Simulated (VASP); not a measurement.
# Shielding tensors and field gradients of ZnF2, part 4 of 5

What are the shielding tensors of ZnF2? The cell is of the rutile type, one of the forms listed for this formula. The start is a cell from a database of measured crystal structures.

VASP 6.6.1, plane waves and PAW; the level of theory is named at each step.

So far. Step 2 (Ground state): The cell has a gap of 3.47 eV on this mesh and a pressure of +6.6 GPa, which holds the misfit of the given cell and coordinates with this functional, and any error of cutoff, mesh and data sets.

**4. Another functional, PAW release LDA 64**

This step: chemical shifts by linear response (GIPAW), LDA; plane waves and PAW (Zn, F) (VASP 6.6.1).

The functional is changed, to see how much the shieldings depend on it.

The input, INCAR:

```
SYSTEM = ZnF2
PREC = Accurate
ENCUT = 560
EDIFF = 1E-09
NELM = 100
ISMEAR = 0
SIGMA = 0.01
LREAL = .FALSE.
ALGO = Normal
GGA = CA
NBANDS = 32
LWAVE = .FALSE.
LCHARG = .FALSE.
KPAR = 2
LCHIMAG = .TRUE.
LEFG = .TRUE.
DQ = 0.001
ICHIBARE = 1
LNMR_SYM_RED = .TRUE.
```

The input, POSCAR:

```
ZnF2
1.0
    4.7048000000      0.0000000000      0.0000000000
    0.0000000000      4.7048000000      0.0000000000
    0.0000000000      0.0000000000      3.1338000000
Zn F
2 4
Direct
    0.5000000000      0.5000000000      0.5000000000
    0.0000000000      0.0000000000      0.0000000000
    0.8024000000      0.1976000000      0.5000000000
    0.6976000000      0.6976000000      0.0000000000
    0.1976000000      0.8024000000      0.5000000000
    0.3024000000      0.3024000000      0.0000000000
```

The input, KPOINTS:

```
Automatic mesh
0
Gamma
6 6 8
0 0 0
```

The projector-augmented-wave data sets are Zn and F (LDA family, release 64).

Command:

```
$ mpirun -np 2 vasp_std
```

Log:

```text
[banner, memory and clock lines left out]
running    2 mpi-ranks, on    1 nodes
 distrk:  each k-point on    1 cores,    2 groups
 distr:  one band on    1 cores,    1 groups

 POSCAR found type information on POSCAR ZnF
 POSCAR found :  2 types and       6 ions
 LDA part: xc-table for (Slater(with rela. corr.)+CA(PZ))
 , standard interpolation
 POSCAR, INCAR and KPOINTS ok, starting setup
 FFT: planning ... GRIDC
 FFT: planning ... GRID_SOFT
 FFT: planning ... GRID
 WAVECAR not read
 entering main loop
       N       E                     dE             d eps       ncg     rms          rms(c)
DAV:   1     0.604102390855E+03    0.60410E+03   -0.28762E+04  3232   0.234E+03
DAV:   2     0.379672113654E+02   -0.56614E+03   -0.54093E+03  3544   0.548E+02
DAV:   3    -0.281062600755E+02   -0.66073E+02   -0.65661E+02  3744   0.193E+02
DAV:   4    -0.295214403087E+02   -0.14152E+01   -0.14138E+01  3640   0.304E+01
DAV:   5    -0.295338596162E+02   -0.12419E-01   -0.12418E-01  3752   0.280E+00    0.138E+01
DAV:   6    -0.269908645737E+02    0.25430E+01   -0.68352E+00  5024   0.461E+01    0.859E+00
DAV:   7    -0.270619448498E+02   -0.71080E-01   -0.20096E+00  3304   0.999E+00    0.527E+00
DAV:   8    -0.270589918299E+02    0.29530E-02   -0.69540E-01  5008   0.164E+01    0.185E+00
DAV:   9    -0.269959063649E+02    0.63085E-01   -0.22710E-01  5392   0.148E+01    0.214E-01
DAV:  10    -0.270001294713E+02   -0.42231E-02   -0.47671E-02  3760   0.190E+00    0.188E-01
DAV:  11    -0.269996013324E+02    0.52814E-03   -0.25118E-03  4968   0.102E+00    0.393E-02
DAV:  12    -0.269996438397E+02   -0.42507E-04   -0.48229E-04  3600   0.234E-01    0.204E-02
DAV:  13    -0.269996360780E+02    0.77617E-05   -0.51715E-05  3808   0.203E-01    0.407E-03
DAV:  14    -0.269996363749E+02   -0.29686E-06   -0.68100E-06  4608   0.765E-02    0.508E-03
DAV:  15    -0.269996360202E+02    0.35471E-06   -0.31653E-06  4328   0.566E-02    0.168E-03
DAV:  16    -0.269996360294E+02   -0.92086E-08   -0.62217E-07  3688   0.747E-03    0.213E-04
DAV:  17    -0.269996360305E+02   -0.11232E-08   -0.15543E-08  3744   0.163E-03    0.146E-04
DAV:  18    -0.269996360300E+02    0.49567E-09   -0.15742E-09  2720   0.101E-03
ion   1
     0.0000000     0.5519024     0.0000000    -0.3955984     0.0000000     0.0000000
     0.0000468     0.5519024     0.0000000    -0.3955984     0.0000000     0.0000000
     0.0000645     0.5519024     0.0000000    -0.3955984     0.0000000     0.0000000
     0.0000888     0.5519024     0.0000000    -0.3955984     0.0000000     0.0000000
     0.0001223     0.5519023     0.0000000    -0.3955984     0.0000000     0.0000000

     0.0000000   -16.7823559     0.0000000     9.0841181     0.0000000     0.0000000
     0.0000468   -16.7818369     0.0000000     9.0837896     0.0000000     0.0000000
     0.0000645   -16.7815241     0.0000000     9.0835923     0.0000000     0.0000000
     0.0000888   -16.7810039     0.0000000     9.0832647     0.0000000     0.0000000
     0.0001223   -16.7801430     0.0000000     9.0827231     0.0000000     0.0000000

ion   2
     0.0000000    -0.5519024     0.0000000    -0.3955984     0.0000000    -0.0000000
     0.0000468    -0.5519024     0.0000000    -0.3955984     0.0000000    -0.0000000
     0.0000645    -0.5519024     0.0000000    -0.3955984     0.0000000    -0.0000000
     0.0000888    -0.5519024     0.0000000    -0.3955984     0.0000000    -0.0000000
     0.0001223    -0.5519023     0.0000000    -0.3955984     0.0000000    -0.0000000

     0.0000000    16.7823559     0.0000000     9.0841181     0.0000000    -0.0000000
     0.0000468    16.7818369     0.0000000     9.0837896     0.0000000    -0.0000000
     0.0000645    16.7815241     0.0000000     9.0835923     0.0000000    -0.0000000
     0.0000888    16.7810039     0.0000000     9.0832647     0.0000000    -0.0000000
     0.0001223    16.7801430     0.0000000     9.0827231     0.0000000    -0.0000000

ion   3
     0.0000000    17.1204838    -0.0000000    -5.1974657     0.0000000    -0.0000000
     0.0000310    17.1204836    -0.0000000    -5.1974657     0.0000000    -0.0000000
     0.0000427    17.1204835    -0.0000000    -5.1974656     0.0000000    -0.0000000
     0.0000588    17.1204832    -0.0000000    -5.1974655     0.0000000    -0.0000000
     0.0000810    17.1204827    -0.0000000    -5.1974654     0.0000000    -0.0000000

     0.0000000    70.9885710    -0.0000000   -20.9357408     0.0000000    -0.0000000
     0.0000310    70.9885435    -0.0000000   -20.9357327     0.0000000    -0.0000000
     0.0000427    70.9885254    -0.0000000   -20.9357274     0.0000000    -0.0000000
     0.0000588    70.9884947    -0.0000000   -20.9357185     0.0000000    -0.0000000
     0.0000810    70.9884431    -0.0000000   -20.9357034     0.0000000    -0.0000000

ion   4
     0.0000000   -17.1204838     0.0000000    -5.1974657    -0.0000000    -0.0000000
     0.0000310   -17.1204836     0.0000000    -5.1974657    -0.0000000    -0.0000000
     0.0000427   -17.1204835     0.0000000    -5.1974656    -0.0000000    -0.0000000
     0.0000588   -17.1204832     0.0000000    -5.1974655    -0.0000000    -0.0000000
     0.0000810   -17.1204827     0.0000000    -5.1974654    -0.0000000    -0.0000000

     0.0000000   -70.9885710     0.0000000   -20.9357408    -0.0000000    -0.0000000
     0.0000310   -70.9885435     0.0000000   -20.9357327    -0.0000000    -0.0000000
     0.0000427   -70.9885254     0.0000000   -20.9357274    -0.0000000    -0.0000000
     0.0000588   -70.9884947     0.0000000   -20.9357185    -0.0000000    -0.0000000
     0.0000810   -70.9884431     0.0000000   -20.9357034    -0.0000000    -0.0000000

ion   5
     0.0000000    17.1204838    -0.0000000    -5.1974657     0.0000000    -0.0000000
     0.0000310    17.1204836    -0.0000000    -5.1974657     0.0000000    -0.0000000
     0.0000427    17.1204835    -0.0000000    -5.1974656     0.0000000    -0.0000000
     0.0000588    17.1204832    -0.0000000    -5.1974655     0.0000000    -0.0000000
     0.0000810    17.1204827    -0.0000000    -5.1974654     0.0000000    -0.0000000

     0.0000000    70.9885710    -0.0000000   -20.9357408     0.0000000    -0.0000000
     0.0000310    70.9885435    -0.0000000   -20.9357327     0.0000000    -0.0000000
     0.0000427    70.9885254    -0.0000000   -20.9357274     0.0000000    -0.0000000
     0.0000588    70.9884947    -0.0000000   -20.9357185     0.0000000    -0.0000000
     0.0000810    70.9884431    -0.0000000   -20.9357034     0.0000000    -0.0000000

ion   6
     0.0000000   -17.1204838     0.0000000    -5.1974657    -0.0000000    -0.0000000
     0.0000310   -17.1204836     0.0000000    -5.1974657    -0.0000000    -0.0000000
[...]
RMM:   5    -0.141825979632E+03   -0.15308E-02   -0.34316E-03  5714   0.159E-01
RMM:   6    -0.141826131585E+03   -0.15195E-03   -0.27052E-04  5651   0.408E-02
RMM:   7    -0.141826144074E+03   -0.12489E-04   -0.29443E-05  5369   0.114E-02
RMM:   8    -0.141826145439E+03   -0.13650E-05   -0.22671E-06  4765   0.308E-03
RMM:   9    -0.141826145571E+03   -0.13224E-06   -0.30687E-07  3762   0.929E-04
RMM:  10    -0.141826145588E+03   -0.16766E-07   -0.27337E-08  2802   0.300E-04
RMM:  11    -0.141826145590E+03   -0.17685E-08   -0.42691E-09  2237   0.126E-04
RMM:  12    -0.141826145590E+03   -0.21467E-09   -0.34674E-10  1941   0.760E-05
BDIR= 3  IDIR= 1  IQ=  0
DAV:   1    -0.750512924868E+03   -0.75051E+03   -0.15804E-09  2104   0.611E-04
DAV:   2    -0.750512924868E+03   -0.10630E-09   -0.83118E-10  1888   0.262E-04
       N       E                     dE             d eps       ncg     rms
RMM:   1    -0.137133267099E+03   -0.13713E+03   -0.14100E+02  4887   0.829E+01
RMM:   2    -0.141458738504E+03   -0.43255E+01   -0.16664E+01  5450   0.146E+01
RMM:   3    -0.141797440927E+03   -0.33870E+00   -0.65655E-01  5457   0.269E+00
RMM:   4    -0.141822282552E+03   -0.24842E-01   -0.43514E-02  5639   0.678E-01
RMM:   5    -0.141823822910E+03   -0.15404E-02   -0.34117E-03  5639   0.159E-01
RMM:   6    -0.141823979533E+03   -0.15662E-03   -0.27832E-04  5522   0.413E-02
RMM:   7    -0.141823992634E+03   -0.13101E-04   -0.31483E-05  5193   0.116E-02
RMM:   8    -0.141823994040E+03   -0.14057E-05   -0.24276E-06  4629   0.309E-03
RMM:   9    -0.141823994169E+03   -0.12949E-06   -0.29274E-07  3641   0.916E-04
RMM:  10    -0.141823994185E+03   -0.16082E-07   -0.26093E-08  2685   0.295E-04
RMM:  11    -0.141823994187E+03   -0.16724E-08   -0.40587E-09  2068   0.125E-04
RMM:  12    -0.141823994187E+03   -0.20401E-09   -0.34531E-10  1741   0.753E-05
BDIR= 3  IDIR= 1  IQ=  1
DAV:   1    -0.750514090359E+03   -0.75051E+03   -0.46602E-02  3784   0.130E+00
DAV:   2    -0.750514391139E+03   -0.30078E-03   -0.30078E-03  3400   0.398E-01
DAV:   3    -0.750514392313E+03   -0.11735E-05   -0.11736E-05  3920   0.271E-02
DAV:   4    -0.750514392323E+03   -0.10969E-07   -0.10899E-07  3552   0.224E-03
DAV:   5    -0.750514392324E+03   -0.99135E-10   -0.18006E-09  3072   0.226E-04
       N       E                     dE             d eps       ncg     rms
RMM:   1    -0.137120242873E+03   -0.13712E+03   -0.14085E+02  4887   0.829E+01
RMM:   2    -0.141456596874E+03   -0.43364E+01   -0.16682E+01  5452   0.147E+01
RMM:   3    -0.141794786854E+03   -0.33819E+00   -0.65675E-01  5471   0.270E+00
RMM:   4    -0.141819498308E+03   -0.24711E-01   -0.43157E-02  5680   0.678E-01
RMM:   5    -0.141821024539E+03   -0.15262E-02   -0.34015E-03  5716   0.159E-01
RMM:   6    -0.141821178640E+03   -0.15410E-03   -0.27149E-04  5650   0.411E-02
RMM:   7    -0.141821191304E+03   -0.12665E-04   -0.30337E-05  5376   0.115E-02
RMM:   8    -0.141821192692E+03   -0.13872E-05   -0.22675E-06  4761   0.308E-03
RMM:   9    -0.141821192826E+03   -0.13406E-06   -0.31429E-07  3769   0.935E-04
RMM:  10    -0.141821192843E+03   -0.17017E-07   -0.28399E-08  2801   0.299E-04
RMM:  11    -0.141821192844E+03   -0.17070E-08   -0.40956E-09  2229   0.125E-04
RMM:  12    -0.141821192845E+03   -0.20572E-09   -0.34605E-10  1939   0.754E-05
BDIR= 3  IDIR= 2  IQ= -1
DAV:   1    -0.750511732557E+03   -0.75051E+03   -0.45977E-02  3744   0.130E+00
DAV:   2    -0.750512035014E+03   -0.30246E-03   -0.30246E-03  3464   0.399E-01
DAV:   3    -0.750512036150E+03   -0.11360E-05   -0.11360E-05  3888   0.271E-02
DAV:   4    -0.750512036160E+03   -0.96591E-08   -0.96063E-08  3608   0.216E-03
DAV:   5    -0.750512036160E+03   -0.14177E-09   -0.13795E-09  2896   0.213E-04
       N       E                     dE             d eps       ncg     rms
RMM:   1    -0.137052431266E+03   -0.13705E+03   -0.13971E+02  4970   0.835E+01
RMM:   2    -0.140827960187E+03   -0.37755E+01   -0.13086E+01  5504   0.144E+01
RMM:   3    -0.141160343397E+03   -0.33238E+00   -0.77011E-01  5572   0.271E+00
RMM:   4    -0.141184080191E+03   -0.23737E-01   -0.39648E-02  5725   0.642E-01
RMM:   5    -0.141185377980E+03   -0.12978E-02   -0.31040E-03  5775   0.152E-01
RMM:   6    -0.141185506707E+03   -0.12873E-03   -0.21260E-04  5652   0.377E-02
RMM:   7    -0.141185516085E+03   -0.93788E-05   -0.23349E-05  5402   0.103E-02
RMM:   8    -0.141185517104E+03   -0.10189E-05   -0.16399E-06  4789   0.265E-03
RMM:   9    -0.141185517195E+03   -0.90657E-07   -0.22065E-07  3847   0.797E-04
RMM:  10    -0.141185517205E+03   -0.10523E-07   -0.20442E-08  2840   0.239E-04
RMM:  11    -0.141185517206E+03   -0.82557E-09   -0.16538E-09  2223   0.102E-04
BDIR= 3  IDIR= 2  IQ=  0
DAV:   1    -0.750512924868E+03   -0.75051E+03   -0.15805E-09  2104   0.611E-04
DAV:   2    -0.750512924868E+03   -0.25011E-10   -0.83195E-10  1888   0.262E-04
       N       E                     dE             d eps       ncg     rms
RMM:   1    -0.137052130709E+03   -0.13705E+03   -0.13970E+02  4971   0.835E+01
RMM:   2    -0.140827849335E+03   -0.37757E+01   -0.13096E+01  5506   0.144E+01
RMM:   3    -0.141160753884E+03   -0.33290E+00   -0.77007E-01  5564   0.271E+00
RMM:   4    -0.141184534327E+03   -0.23780E-01   -0.39794E-02  5689   0.641E-01
RMM:   5    -0.141185828095E+03   -0.12938E-02   -0.30818E-03  5720   0.152E-01
RMM:   6    -0.141185957886E+03   -0.12979E-03   -0.21225E-04  5548   0.377E-02
RMM:   7    -0.141185967202E+03   -0.93152E-05   -0.23099E-05  5250   0.103E-02
RMM:   8    -0.141185968251E+03   -0.10490E-05   -0.17102E-06  4672   0.270E-03
RMM:   9    -0.141185968346E+03   -0.95823E-07   -0.23767E-07  3721   0.814E-04
RMM:  10    -0.141185968357E+03   -0.10879E-07   -0.20577E-08  2740   0.241E-04
RMM:  11    -0.141185968358E+03   -0.83884E-09   -0.17077E-09  2124   0.103E-04
BDIR= 3  IDIR= 2  IQ=  1
DAV:   1    -0.750513534793E+03   -0.75051E+03   -0.45978E-02  3744   0.130E+00
DAV:   2    -0.750513837194E+03   -0.30240E-03   -0.30240E-03  3480   0.399E-01
DAV:   3    -0.750513838330E+03   -0.11357E-05   -0.11356E-05  3880   0.270E-02
DAV:   4    -0.750513838339E+03   -0.96372E-08   -0.96080E-08  3592   0.217E-03
DAV:   5    -0.750513838339E+03   -0.97543E-10   -0.13802E-09  2896   0.213E-04
       N       E                     dE             d eps       ncg     rms
RMM:   1    -0.137056583341E+03   -0.13706E+03   -0.13975E+02  4972   0.835E+01
RMM:   2    -0.140828531779E+03   -0.37719E+01   -0.13076E+01  5507   0.144E+01
RMM:   3    -0.141160673124E+03   -0.33214E+00   -0.76624E-01  5575   0.270E+00
RMM:   4    -0.141184295722E+03   -0.23623E-01   -0.39423E-02  5722   0.639E-01
RMM:   5    -0.141185588142E+03   -0.12924E-02   -0.30821E-03  5775   0.152E-01
RMM:   6    -0.141185717834E+03   -0.12969E-03   -0.21232E-04  5652   0.377E-02
RMM:   7    -0.141185727213E+03   -0.93788E-05   -0.23270E-05  5395   0.103E-02
RMM:   8    -0.141185728271E+03   -0.10588E-05   -0.17011E-06  4785   0.270E-03
RMM:   9    -0.141185728367E+03   -0.96193E-07   -0.24124E-07  3839   0.816E-04
RMM:  10    -0.141185728378E+03   -0.10805E-07   -0.20390E-08  2842   0.240E-04
RMM:  11    -0.141185728379E+03   -0.82841E-09   -0.16796E-09  2223   0.102E-04
       N       E                     dE             d eps       ncg     rms
RLQ:   1    -0.843531205313E+01   -0.84353E+01   -0.54034E+01  3797   0.809E+01
RLQ:   2    -0.922949540316E+01   -0.79418E+00   -0.16883E+00  5348   0.398E+00
RLQ:   3    -0.926182838689E+01   -0.32333E-01   -0.55065E-02  5250   0.713E-01
RLQ:   4    -0.926402992532E+01   -0.22015E-02   -0.46078E-03  5358   0.171E-01
RLQ:   5    -0.926420853498E+01   -0.17861E-03   -0.34739E-04  5218   0.447E-02
RLQ:   6    -0.926422548036E+01   -0.16945E-04   -0.35005E-05  4363   0.123E-02
RLQ:   7    -0.926422706630E+01   -0.15859E-05   -0.36297E-06  3815   0.351E-03
RLQ:   8    -0.926422723085E+01   -0.16454E-06   -0.28867E-07  3250   0.100E-03
RLQ:   9    -0.926422724694E+01   -0.16095E-07   -0.40090E-08  2283   0.325E-04
RLQ:  10    -0.926422724866E+01   -0.17184E-08   -0.28340E-09  1619   0.124E-04
RLQ:  11    -0.926422724882E+01   -0.15590E-09   -0.38960E-10  1315   0.743E-05
```

The job ended after 20 min (2 MPI ranks of Intel Xeon Platinum 8259CL at 2.50GHz (Skylake/Cascade Lake), shared host; peak memory 1.3 GiB; 40 min of CPU time).

(Continued in part 5 of 5.)

[Lines on the potential files, build, host, timing and source positions are cut from VASP's logs without a mark.]

[Logs are printed without paths, hosts, clocks, repeated set-up lines and the standing remarks that a program may print on its own settings, such as how far it seeks lower states.]

[Hosts, paths, dates, database ids (printed as entryN), source tags and the programs' standing remarks are cut or masked in the printed files.]
